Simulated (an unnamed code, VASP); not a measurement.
# MoSe2 in two plane-wave programs

Wanted: the spread between two codes on one cell, functional and k mesh. Of the first pair: The structure shown is the start of the unnamed-code relaxation below; VASP solves that cell, so the two are compared at the walk's first step.

Calculated with the unnamed code; plane waves, with VASP 6.6.1 beside it; PBE.

### 1. The structure

The cell holds 9 atoms: 6 Se and 3 Mo. Cell: a = 3.288 Å, b = 3.288 Å, c = 32.125 Å, α = 90.0°, β = 90.0°, γ = 120.0°. It derives from MoSe2. Vacuum lies along c.

### 2. The unnamed code: relaxation, PBE

The unnamed code runs on its default PAW (the set named soft_2) files.

The two programs are compared at the cell with which this relaxation starts, whose forces are those of its first step.

The input, input.yaml:

```yaml
crystal:
  lattice:
    - [3.288, 0.0, 0.0]
    - [-1.644, 2.847491528, 0.0]
    - [0.0, 0.0, 32.125]
  atoms:
    - { symbol: Se, position: [0.666666667, 0.333333333, 0.750972763] }
    - { symbol: Mo, position: [0.333333333, 0.666666667, 0.70077821] }
    - { symbol: Se, position: [0.666666667, 0.333333333, 0.650583658] }
    - { symbol: Se, position: [0.333333333, 0.666666667, 0.550194553] }
    - { symbol: Mo, position: [0.666666667, 0.333333333, 0.5] }
    - { symbol: Se, position: [0.333333333, 0.666666667, 0.449805447] }
    - { symbol: Se, position: [0.666666667, 0.333333333, 0.349416342] }
    - { symbol: Mo, position: [0.333333333, 0.666666667, 0.29922179] }
    - { symbol: Se, position: [0.666666667, 0.333333333, 0.249027237] }
kpoints:
  mp_grid: { grid: [12, 12, 1] }
scf:
  occupations: { method: fermi_dirac, width: 0.02 }
  n_extra_bands: 8
hamiltonian:
  xc: pbe
  pseudopotentials: { kind: paw }
output:
  forces: true
  write_potential: true
  volumetric_format: []
relax:
  f_tol: 0.01
  max_steps: 40
  cell: { fix: [c, alpha, beta] }
```

Command:

```
$ dft run input.yaml --threads 4 --pin off --max-ram 8192MiB --backend cpu --events-out ev --progress --plain --runs-dir out
```

Numbers of over 12 decimals in the logs are rounded to 6 here.

What it wrote:

```text
scf.n_extra_bands = 8 over 69 filled bands (N_el = 138.0): the run solves 77 bands
Engine: dft, aarch64-unknown-linux-gnu
Pseudopotentials: kind: paw
Pseudopotential: Se, paw, valence charge 16, recommended cutoff 420 eV (normal), Se.paw
Pseudopotential: Mo, paw, valence charge 14, recommended cutoff 420 eV (normal), Mo.paw
Functional definition: PBE
  parameter kappa = 0.804
  parameter beta = 0.066725
  exchange = pbe_x(kappa = kappa, mu = beta*pi^2/3)
  correlation = pbe_c(beta = beta)
Crystal: 9 atoms, lattice volume = 300.772 Å³
Basis set: ecut = 420 eV, 5987 PW (Γ), exchange–correlation on 48×48×432 points (8 copies of the dense FFT grid, shifted against one another)
Bands: 77, of which v1, the nominal top of the filled ones, is band 69 counted from 1 (68 counted from 0)
Symmetry: 12 space group operations
Space group: P-6m2 (ITA 187), of the structure as read, at distance tolerance 6.7e-5 Å
k-points: 19 of 144 (time reversal used)
Non-local potential: Se, projectors of the file, l = 0: 2, l = 1: 2, l = 2: 3, l = 3: 1
Non-local potential: Mo, projectors of the file, l = 0: 3, l = 1: 2, l = 2: 2, l = 3: 1
PAW form: soft (Blöchl's): semilocal exchange-correlation on the pseudo side does not see the compensation charge
PAW one-centre angular grid: Se, 590 points (default); XC on 64 Gauss nodes
PAW one-centre angular grid: Mo, 590 points (default); XC on 64 Gauss nodes
Initial density: superposition of atomic densities (neutral atoms: chi_scale 0, normalization atom), corrected by the library's trained network
Initial wavefunctions: pseudopotential atomic-orbital guess
Functional: x = pbe(κ = 0.804, μ = 0.219515), c = pbe(β = 0.066725)
SCF iter   1: F=—  HF=-47688.356778 eV  |F-HF|=—  |Δ(HF+E_count)|=         —  Δρ=4.08e-3  dr2=1.51e-1  ethr=1.77e-3  ⟨swp⟩=7.4  Hψ=5422  notcnv=0
preconditioner: auto → Resta (q_TF=auto, 2.396 Å⁻¹)  ε∞=5.5  [insulator: Δε(μ)=0.835 eV  Ē_g=7.455 eV  σ=0.020 eV  W_gap=1.00  n_scr=78 (ndim 8)  ℏωp=15.7 eV  f_vac=0.410  D(μ)=0.00/eV (n_scr^D=0)  ε∞_Penn≈5.5  vacuum switching on, ρ_ref=4.0e-3 e/Å³]
SCF iter   2: F=—  HF=-47688.356304 eV  |F-HF|=—  |Δ(HF+E_count)|=   4.74e-4  Δρ=2.36e-3  dr2=1.62e-2  ethr=1.10e-4  ⟨swp⟩=2.9  Hψ=2291  notcnv=0  defer=38
SCF iter   3: F=—  HF=-47688.358183 eV  |F-HF|=—  |Δ(HF+E_count)|=   1.88e-3  Δρ=1.44e-3  dr2=2.41e-3  ethr=1.17e-5  ⟨swp⟩=2.1  Hψ=1949  notcnv=0  defer=38
SCF iter   4: F=—  HF=-47688.361047 eV  |F-HF|=—  |Δ(HF+E_count)|=   2.86e-3  Δρ=4.41e-4  dr2=7.74e-4  ethr=1.75e-6  ⟨swp⟩=2.9  Hψ=2922  notcnv=0  defer=38
SCF iter   5: F=—  HF=-47688.361107 eV  |F-HF|=—  |Δ(HF+E_count)|=   6.07e-5  Δρ=8.32e-5  dr2=5.47e-5  ethr=5.61e-7  ⟨swp⟩=2.3  Hψ=2160  notcnv=0  defer=38
SCF iter   6: F=—  HF=-47688.361083 eV  |F-HF|=—  |Δ(HF+E_count)|=   2.39e-5  Δρ=4.64e-5  dr2=6.90e-6  ethr=3.96e-8  ⟨swp⟩=2.2  Hψ=2372  notcnv=0  defer=38
SCF iter   7: F=—  HF=-47688.361084 eV  |F-HF|=—  |Δ(HF+E_count)|=   1.11e-6  Δρ=1.51e-5  dr2=4.25e-6  ethr=5.00e-9  ⟨swp⟩=2.0  Hψ=1937  notcnv=0  defer=38
SCF iter   8: F=—  HF=-47688.361084 eV  |F-HF|=—  |Δ(HF+E_count)|=   3.91e-7  Δρ=1.02e-5  dr2=9.92e-7  ethr=3.08e-9  ⟨swp⟩=2.0  Hψ=1775  notcnv=0  defer=38
SCF iter   9: F=-47688.361084 eV  HF=-47688.361084 eV  |F-HF|=1.23e-8  |Δ(HF+E_count)|=   3.22e-8  Δρ=3.40e-6  dr2=6.81e-8  ethr=7.25e-11  ⟨swp⟩=9.0  Hψ=11098  notcnv=0
SCF 1 converged in 9 iterations: F = -47688.361084 eV  dr2 = 6.81e-8
  greatest PAW one-centre occupation: 1.000 electrons in one spin orbital (limit 2), on the Se atom at site 5 (counted from 0), in its partial waves of l = 2
relax step   1: F+E_penalty+E_count = -47688.36108398 eV  Δ(F+E_penalty+E_count) = +0.000e0 eV  max|allowed force component| = 1.193e0 eV/Å  Δτ_max = 0.0000 Å  P = +4.693 GPa  Ω = 300.772 Å³  fix = [c, alpha, beta]  reactions: c +6.723 GPa  (9 SCF iters, dr2 threshold 1.00e-7 eV, accepted)
Crystal: 9 atoms, lattice volume = 307.416 Å³
Basis set: ecut = 420 eV, 6083 PW (Γ), exchange–correlation on 48×48×432 points (8 copies of the dense FFT grid, shifted against one another)
Initial density: handed on by an earlier stage of this run
Initial wavefunctions: those handed on with the density
iter 1 solved again at ethr=3.02e-4 eV; its pass at ethr=3.10e-3 eV (dr2=4.16e-1 eV) is discarded
SCF iter   1: F=—  HF=-47688.565027 eV  |F-HF|=—  |Δ(HF+E_count)|=         —  Δρ=9.39e-3  dr2=4.19e-1  ethr=3.02e-4  ⟨swp⟩=2.3  Hψ=7282  notcnv=0
preconditioner: auto → Resta (q_TF=auto, 2.387 Å⁻¹)  ε∞=5.8  [insulator: Δε(μ)=0.981 eV  Ē_g=7.100 eV  σ=0.020 eV  W_gap=1.00  n_scr=78 (ndim 8)  ℏωp=15.6 eV  f_vac=0.397  D(μ)=0.00/eV (n_scr^D=0)  ε∞_Penn≈5.8  vacuum switching on, ρ_ref=3.7e-3 e/Å³]
SCF iter   2: F=—  HF=-47688.522113 eV  |F-HF|=—  |Δ(HF+E_count)|=   4.29e-2  Δρ=5.29e-3  dr2=1.23e-1  ethr=3.02e-4  ⟨swp⟩=3.1  Hψ=2018  notcnv=0
[...]
SCF 10 converged in 8 iterations: F = -47688.692215 eV  dr2 = 6.03e-11
relax step  10: F+E_penalty+E_count = -47688.69221550 eV  Δ(F+E_penalty+E_count) = -4.622e-4 eV  max|allowed force component| = 4.923e-4 eV/Å  Δτ_max = 0.0000 Å  P = +0.000 GPa  Ω = 306.728 Å³  fix = [c, alpha, beta]  reactions: c +0.003 GPa  stress off target by 8.95e-4 GPa on what of the cell is left free  SCF on the basis re-selected at this cell (its energy is not comparable with the rows above)  (8 SCF iters)
basis re-selected at this cell: Δ(F+E_penalty+E_count) = -4.622e-4 eV, ΔP = -0.001 GPa vs the last step (what re-selecting the basis moved, of the pressure what is left beyond the Pulay correction that the steps carried, after the strain that the cell walked since its last selection, with what the two solves' SCF thresholds leave and, on support functions, any second-order correction that the steps lacked; it is no m [...]
WARN: The output density's exchange-correlation potential varies sharply where the density is thin. Do not read a vacuum level from v_tot or v_xc, or from such a field of the output density. On a cell that repeats whose density bears no net charge and no dipole along the vacuum's axis use v_es (v_loc + v_h of the components); under efield.dipole_correction with no amplitude use v_es + v_field, which holds any externa [...]
SCF converged after 8 iterations
Free energy (F): -47688.692215 eV
Harris-Foulkes:  -47688.692215 eV  (|F-HF|=6.42e-9)
Internal energy: -47688.692215 eV  (E = F + TS)
E sigma→0 (E₀):  -47688.692215 eV
Fermi energy:    5.689058 eV
--- Per-component energies (eV) ---
  E_band       = -3414.691730
  E_kinetic    = 2034.125127
  E_local      = -120670.372303  (includes V_loc(G=0)·N_el)
  E_nonlocal   = -3143.820396
  E_hartree    = 59381.186825
  E_xc         = -1176.554161
  E_vxc        = -1277.244791  (∫ρ·V_xc dr)
  E_paw        = -21072.538018  (= ΣΔE_a)
  E_vpaw       = 880.252040  (= ΣTr[D̂ρ^β])
  E_aug_tail   = -0.003357  (compensation charges beyond the density's cutoff)
  E_ewald      = 36959.284067
  E_smearing   = -0.000000  (= −TS)
  E_closure    = -0.000000  (closes the sum)
  Σ components = -47688.692215   (vs F -47688.692215, Δ=0.00e0)
--- Forces (eV/Å), atoms counted from 1 ---
  atom   1  Se     0.00000000    -0.00000000    -0.00005162
  atom   2  Mo    -0.00000000     0.00000000     0.00020709
  atom   3  Se     0.00000000     0.00000000     0.00037862
  atom   4  Se     0.00000000    -0.00000000    -0.00049235
  atom   5  Mo     0.00000000     0.00000000     0.00000000
  atom   6  Se    -0.00000000    -0.00000000     0.00049235
  atom   7  Se     0.00000000     0.00000000    -0.00037862
  atom   8  Mo    -0.00000000     0.00000000    -0.00020709
  atom   9  Se     0.00000000    -0.00000000     0.00005162
  max |Σ_I F_I| component: 6.94e-18 eV/Å
--- Stress (GPa, compression-positive) ---
       -0.000895       0.000000       0.000000
        0.000000      -0.000895       0.000000
        0.000000       0.000000       0.002544
  P = ⅓ Tr σ = 0.0003 GPa (0.003 kbar)
--- Band table (eV; the first three rows and the last of 19) ---
  k-point 0: bands = [... 65 lower, 3.8129, 4.5782, 4.7569, 4.9058, 7.7871, 7.7871, 7.7903, 7.7903, ... 4 higher]
  k-point 1: bands = [... 65 lower, 4.0657, 4.5687, 4.7247, 4.8457, 7.5127, 7.5202, 7.5364, 7.5840, ... 4 higher]
  k-point 2: bands = [... 65 lower, 4.0747, 4.4577, 4.5436, 4.6041, 6.9172, 7.0136, 7.1338, 7.2231, ... 4 higher]
  k-point 18: bands = [... 65 lower, 2.8623, 4.9512, 4.9650, 4.9783, 6.4123, 6.4126, 6.4128, 7.4499, ... 4 higher]
--- Relaxed structure (9 steps of the walk, 9 accepted, 1 SCFs on fresh bases) ---
  F+E_penalty+E_count = -47688.69221550 eV   max|allowed force component| = 4.923e-4 eV/Å   (the final SCF, on the basis selected at the relaxed cell)
  cell:  # Å, volume = 306.7276 Å³
    - [3.320393, 0, 0.0]
    - [-1.660197, 2.875545, 0.0]
    - [0.0, 0.0, 32.125]
  atoms:
    - { symbol: Se, position: [0.666667, 0.333333, 0.786436] }
    - { symbol: Mo, position: [0.333333, 0.666667, 0.734492] }
    - { symbol: Se, position: [0.666667, 0.333333, 0.682540] }
    - { symbol: Se, position: [0.333333, 0.666667, 0.551951] }
    - { symbol: Mo, position: [0.666667, 0.333333, 0.500000] }
    - { symbol: Se, position: [0.333333, 0.666667, 0.448049] }
    - { symbol: Se, position: [0.666667, 0.333333, 0.317460] }
    - { symbol: Mo, position: [0.333333, 0.666667, 0.265508] }
    - { symbol: Se, position: [0.666667, 0.333333, 0.213564] }
```

Wall time 2.5 min (4 threads of Arm Neoverse V1, shared host); peak memory 1 GiB.

### 3. VASP: single point, PBE, start cell, pair 1

The same cell, functional, mesh and smearing now go to VASP, with its own data sets.

Lines of VASP's logs that name or quote its potential files are left out.

The input, INCAR:

```
SYSTEM = MoSe2
PREC = Accurate
ENCUT = 400
EDIFF = 1E-06
NELM = 120
ISMEAR = -1
SIGMA = 0.02
LREAL = .FALSE.
ALGO = Normal
GGA = PE
NBANDS = 48
LASPH = .TRUE.
LORBIT = 11
LWAVE = .FALSE.
LCHARG = .FALSE.
ISIF = 2
GGA_COMPAT = .FALSE.
EFERMI = MIDGAP
KPAR = 2
```

The input, POSCAR:

```
MoSe2
1.0
    3.2880000000      0.0000000000      0.0000000000
   -1.6440000000      2.8474920000      0.0000000000
    0.0000000000      0.0000000000     32.1250000000
Se Mo
6 3
Direct
    0.6666666666      0.3333333334      0.7509727626
    0.6666666666      0.3333333334      0.6505836576
    0.3333333333      0.6666666667      0.5501945525
    0.3333333333      0.6666666667      0.4498054475
    0.6666666666      0.3333333334      0.3494163424
    0.6666666666      0.3333333334      0.2490272374
    0.3333333333      0.6666666667      0.7007782101
    0.6666666666      0.3333333334      0.5000000000
    0.3333333333      0.6666666667      0.2992217899
```

The input, KPOINTS:

```
Automatic mesh
0
Gamma
12 12 1
0 0 0
```

Potentials, in the order of the species: Se and Mo_sv (PBE family, release 64).

Command:

```
$ mpirun -np 2 vasp_std
```

What it wrote:

```text
[banner, memory and clock lines left out]
running    2 mpi-ranks, on    1 nodes
 distrk:  each k-point on    1 cores,    2 groups
 distr:  one band on    1 cores,    1 groups

 POSCAR found type information on POSCAR SeMo
 POSCAR found :  2 types and       9 ions
 LDA part: xc-table for (Slater+PW92), standard interpolation
 POSCAR, INCAR and KPOINTS ok, starting setup
 FFT: planning ... GRIDC
 FFT: planning ... GRID_SOFT
 FFT: planning ... GRID
 WAVECAR not read
 entering main loop
       N       E                     dE             d eps       ncg     rms          rms(c)
DAV:   1     0.542842263950E+03    0.54284E+03   -0.37805E+04  2392   0.116E+03
DAV:   2    -0.246616774975E+02   -0.56750E+03   -0.55031E+03  2248   0.304E+02
DAV:   3    -0.609186628282E+02   -0.36257E+02   -0.35447E+02  2168   0.673E+01
DAV:   4    -0.623904761483E+02   -0.14718E+01   -0.14619E+01  2424   0.122E+01
DAV:   5    -0.624236314966E+02   -0.33155E-01   -0.33107E-01  2328   0.180E+00    0.333E+01
DAV:   6    -0.605223663843E+02    0.19013E+01   -0.18023E+01  2008   0.193E+01    0.976E+00
DAV:   7    -0.601872802920E+02    0.33509E+00   -0.10342E+01  1968   0.138E+01    0.875E+00
DAV:   8    -0.596139552777E+02    0.57333E+00   -0.19957E+00  2176   0.654E+00    0.204E+00
DAV:   9    -0.596244301374E+02   -0.10475E-01   -0.22815E-01  2328   0.179E+00    0.127E+00
DAV:  10    -0.596149441452E+02    0.94860E-02   -0.40672E-02  2232   0.101E+00    0.215E-01
DAV:  11    -0.596148992724E+02    0.44873E-04   -0.35074E-03  2616   0.247E-01    0.106E-01
DAV:  12    -0.596146061958E+02    0.29308E-03   -0.71310E-04  2280   0.124E-01    0.460E-02
DAV:  13    -0.596145753187E+02    0.30877E-04   -0.17460E-04  2272   0.515E-02    0.219E-02
DAV:  14    -0.596145888919E+02   -0.13573E-04   -0.10330E-04  2160   0.354E-02    0.204E-02
[...]
DAV:  18    -0.596148265450E+02   -0.21282E-04   -0.10251E-06  1512   0.284E-03    0.202E-03
DAV:  19    -0.596148452101E+02   -0.18665E-04   -0.19850E-06  1496   0.261E-03    0.147E-03
DAV:  20    -0.596148589788E+02   -0.13769E-04   -0.11962E-06  1504   0.172E-03    0.776E-04
DAV:  21    -0.596148670184E+02   -0.80396E-05   -0.16657E-07  1336   0.827E-04    0.570E-04
DAV:  22    -0.596148764354E+02   -0.94170E-05   -0.42554E-07  1368   0.928E-04    0.449E-04
DAV:  23    -0.596148788033E+02   -0.23679E-05   -0.98981E-08  1256   0.587E-04    0.168E-04
DAV:  24    -0.596148798060E+02   -0.10027E-05   -0.52603E-08  1176   0.398E-04    0.133E-04
DAV:  25    -0.596148799433E+02   -0.13731E-06   -0.12060E-08  1064   0.214E-04
   1 F= -.59614880E+02 E0= -.59614880E+02  d E =-.187930E-11
```

Hardware: 2 MPI ranks of Intel Xeon Platinum 8259CL at 2.50GHz (Skylake/Cascade Lake), shared host.

From OUTCAR (step 3):

```text
ion  position               nearest neighbor table
   1  0.667  0.333  0.751-   7 2.49   7 2.49   7 2.49
   2  0.667  0.333  0.651-   7 2.49   7 2.49   7 2.49
   3  0.333  0.667  0.550-   8 2.49   8 2.49   8 2.49
   4  0.333  0.667  0.450-   8 2.49   8 2.49   8 2.49
   5  0.667  0.333  0.349-   9 2.49   9 2.49   9 2.49
   6  0.667  0.333  0.249-   9 2.49   9 2.49   9 2.49
   7  0.333  0.667  0.701-   2 2.49   1 2.49   2 2.49   1 2.49   2 2.49   1 2.49
   8  0.667  0.333  0.500-   3 2.49   4 2.49   3 2.49   4 2.49   3 2.49   4 2.49
   9  0.333  0.667  0.299-   5 2.49   6 2.49   5 2.49   6 2.49   5 2.49   6 2.49

  LATTYP: Found a hexagonal cell.
 ALAT       =     3.2880000000
 C/A-ratio  =     9.7703771290

 Subroutine GETGRP returns: Found 12 space group operations
 (whereof 12 operations were pure point group operations)

The static configuration has the point symmetry D_3h.

 Found     19 irreducible k-points:

   k-points           NKPTS =     19   k-points in BZ     NKDIM =     19   number of bands    NBANDS=     48

   dimension x,y,z NGX =    24 NGY =   24 NGZ =  210
   dimension x,y,z NGXF=    48 NGYF=   48 NGZF=  420

   ENCUT  =  400.0 eV  29.40 Ry    5.42 a.u.   5.36  5.36 52.39*2*pi/ulx,y,z

   NELECT =      78.0000    total number of electrons

 k-points in reciprocal lattice and weights: Automatic mesh
   0.00000000  0.00000000  0.00000000       0.007
   0.08333333 -0.00000000  0.00000000       0.042
   0.16666667 -0.00000000  0.00000000       0.042
   0.25000000 -0.00000000  0.00000000       0.042
   0.33333333 -0.00000000  0.00000000       0.042
   0.41666667 -0.00000000  0.00000000       0.042
   0.50000000 -0.00000000  0.00000000       0.021
   0.08333333  0.08333333  0.00000000       0.042
   0.16666667  0.08333333  0.00000000       0.083
[...]
0.33333333  0.25000000  0.00000000       0.083
   0.33333333  0.33333333  0.00000000       0.014

 average (electrostatic) potential at core
       1 -56.5740       2 -56.5882       3 -56.5935       4 -56.5935       5 -56.5882
       6 -56.5740       7 -79.9741       8 -79.9760       9 -79.9741

 E-fermi :   2.4416

 k-point     1 :       0.0000    0.0000    0.0000
  band No.  band energies     occupation
    ...
     35       0.1978      2.00000
     36       0.5517      2.00000
     37       1.1452      2.00000
     38       1.7104      2.00000
     39       1.9645      2.00000
     40       4.4517      0.00000
     41       4.4517      0.00000
     42       4.4761      0.00000
     43       4.4761      0.00000
     44       4.4928      0.00000
    ...

 k-point     2 :       0.0833   -0.0000    0.0000
  band No.  band energies     occupation
    ...
     35       0.4162      2.00000
     36       0.8271      2.00000
     37       1.1439      2.00000
     38       1.6462      2.00000
     39       1.8176      2.00000
     40       4.2201      0.00000
     41       4.2236      0.00000
     42       4.2331      0.00000
     43       4.4136      0.00000
     44       4.4597      0.00000
    ...

 k-point     3 :       0.1667   -0.0000    0.0000
  band No.  band energies     occupation
    ...
     35       0.4932      2.00000
     36       0.8596      2.00000
     37       1.0356      2.00000
     38       1.3042      2.00000
     39       1.3464      2.00000
     40       3.6802      0.00000
     41       3.7954      0.00000
     42       3.9130      0.00000
     43       3.9268      0.00000
     44       4.2116      0.00000
    ...

  Total        6.8730912      6.8730935     12.6989997      0.0000000      0.0000000      0.0000000
  in kB       36.6121498     36.6121620     67.6460804      0.0000000      0.0000000      0.0000000
  external PRESSURE =      46.9567974 kB  Pullay stress =       0.0000000 kB

  energy-cutoff  :      400.00
  volume of cell :      300.77
      direct lattice vectors                 reciprocal lattice vectors
     3.288000000  0.000000000  0.000000000     0.304136253  0.175593118  0.000000000
    -1.644000000  2.847492000  0.000000000     0.000000000  0.351186237  0.000000000
     0.000000000  0.000000000 32.125000000     0.000000000  0.000000000  0.031128405

 POSITION                                       TOTAL-FORCE (eV/Angst)
 -----------------------------------------------------------------------------------
      1.64400      0.94916     24.12500         0.000000      0.000000      1.238278
      1.64400      0.94916     20.90000        -0.000000     -0.000000     -1.149294
     -0.00000      1.89833     17.67500         0.000000     -0.000000      1.147808
     -0.00000      1.89833     14.45000         0.000000     -0.000000     -1.147808
      1.64400      0.94916     11.22500        -0.000000      0.000000      1.149294
      1.64400      0.94916      8.00000         0.000000      0.000000     -1.238278
     -0.00000      1.89833     22.51250        -0.000000      0.000000      0.039442
      1.64400      0.94916     16.06250         0.000000      0.000000      0.000000
     -0.00000      1.89833      9.61250        -0.000000      0.000000     -0.039442
 -----------------------------------------------------------------------------------
    total drift:                                0.000002      0.000006     -0.000000

  FREE ENERGIE OF THE ION-ELECTRON SYSTEM (eV)
  ---------------------------------------------------
  free  energy   TOTEN  =       -59.6148799433 eV

  energy  without entropy=      -59.6148799433  energy(sigma->0) =      -59.61487994

 total charge
# of ion       s       p       d       tot
------------------------------------------
    1        1.477   2.358   0.069   3.905
    2        1.479   2.357   0.071   3.907
    3        1.479   2.356   0.071   3.906
    4        1.479   2.356   0.071   3.906
    5        1.479   2.357   0.071   3.907
    6        1.477   2.358   0.069   3.905
    7        2.285   6.203   4.015  12.503
    8        2.285   6.202   4.016  12.504
    9        2.285   6.203   4.015  12.503
--------------------------------------------------
tot         15.726  32.751  12.469  60.946

[... 3 further parts left out ...]
```

[end of part 1 of 2]

[Lines on the potential files, build, host, timing and source positions are cut from VASP's logs without a mark.]

[Logs are printed without paths, hosts, clocks, repeated set-up lines and the standing remarks that a program may print on its own settings, such as how far it seeks lower states.]

[Hosts, paths, dates, database ids (printed as entryN), source tags and the programs' standing remarks are cut or masked in the printed files.]

[VASP runs that did not converge can be left out without a line of their own.]
